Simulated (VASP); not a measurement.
A run of VASP 6.6.1:

INCAR

```
PREC = Accurate
ENCUT = 520
EDIFF = 1E-6
ISMEAR = 0
SIGMA = 0.1
LREAL = Auto
LASPH = T
NELM = 100
ALGO = Fast
ISIF = 2
LWAVE = F
LCHARG = F
GGA = PE
NBANDS = 101
```

KPOINTS

```
Automatic mesh
0
Gamma
  3 3 2
```

The input POSCAR:

```
Sc4Hg11
1.0
    6.3245860000      0.0000000000      0.0000000000
   -3.1622930000      5.4772560000      0.0000000000
    0.0000000000      0.0000000000      9.4575840000
Hg Sc
11 4
Direct
    1.3476493962      1.1876848553      0.1247599810
    0.1502543836      0.8248551830      0.3606724508
    0.1690994499      0.3405237951      0.3797588264
    0.8378106200      0.1875557761      0.1247599810
    0.6723991430      0.8247452739      0.3607012108
    0.8305904018      0.6632514529      0.6247579720
    0.1501877162      0.8248265190      0.8888558642
    0.3367217528      0.1581784748      0.6247675939
    0.1691327376      0.3405533720      0.8697698059
    0.8192005478      0.1581363004      0.6247651620
    0.6723738879      0.8248285273      0.8887852331
    0.3321742673      0.6664539689      0.1247596638
    0.6686342598      0.3394624973      0.3698955251
    0.3339285401      0.6700453658      0.6247542713
    0.6686373169      0.3394904310      0.8796314154
```

Potentials or basis: VASP PAW PBE potentials, release 64 (Hg, Sc_sv).

Run with:

```bash
$ cat potpaw_PBE.64/Hg/POTCAR potpaw_PBE.64/Sc_sv/POTCAR > POTCAR
$ mpirun -np 1 vasp_std > vasp.out
```

Hardware: 1 thread of Intel(R) Xeon(R) 6975P-C (Granite Rapids), with other jobs on the host.

Q: How long does it take, and how much memory?

A: Run time: 6.4 min on 1 thread of Intel(R) Xeon(R) 6975P-C (Granite Rapids) (shared host), peak memory 0.52 GiB. Counts: scf iterations 21, k points 10.
